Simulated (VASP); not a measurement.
A run of VASP 6.6.1:

INCAR

```
SYSTEM = LaS
  PREC = Accurate
  ENCUT = 600
  EDIFF = 1E-6
  ISMEAR = 1
  SIGMA = 0.1
  LREAL = .FALSE.
  LASPH = .TRUE.
  NELM = 80
  ALGO = Normal
  ISIF = 3
  LWAVE = .FALSE.
  LCHARG = .FALSE.
  GGA = RP
  IBRION = 2
  NSW = 90
  EDIFFG = -0.01
```

KPOINTS

```
regular mesh
0
G
  12 12 12
  0 0 0
```

File POSCAR:

```
LaS
1.0
    0.0000000000      2.9270000000      2.9270000000
    2.9270000000      0.0000000000      2.9270000000
    2.9270000000      2.9270000000      0.0000000000
La S
1 1
Direct
    0.0000000000      0.0000000000      0.0000000000
    0.5000000000      0.5000000000      0.5000000000
```

Potentials or basis: VASP PAW PBE potentials, release 64 (La, S).

Run with:

```bash
$ cat potpaw_PBE.64/La/POTCAR potpaw_PBE.64/S/POTCAR > POTCAR
$ mpirun -np 1 vasp_std > vasp.out
```

Hardware: 1 thread of Intel(R) Xeon(R) Platinum 8488C (Sapphire Rapids), on a shared host.

Problem. How long does it take, and how much memory?

Solution. It took 95 s on 1 thread of Intel(R) Xeon(R) Platinum 8488C (Sapphire Rapids), with other jobs on the host, peak memory 0.26 GiB. Counts: scf iterations 34, k points 72, ion steps 3.
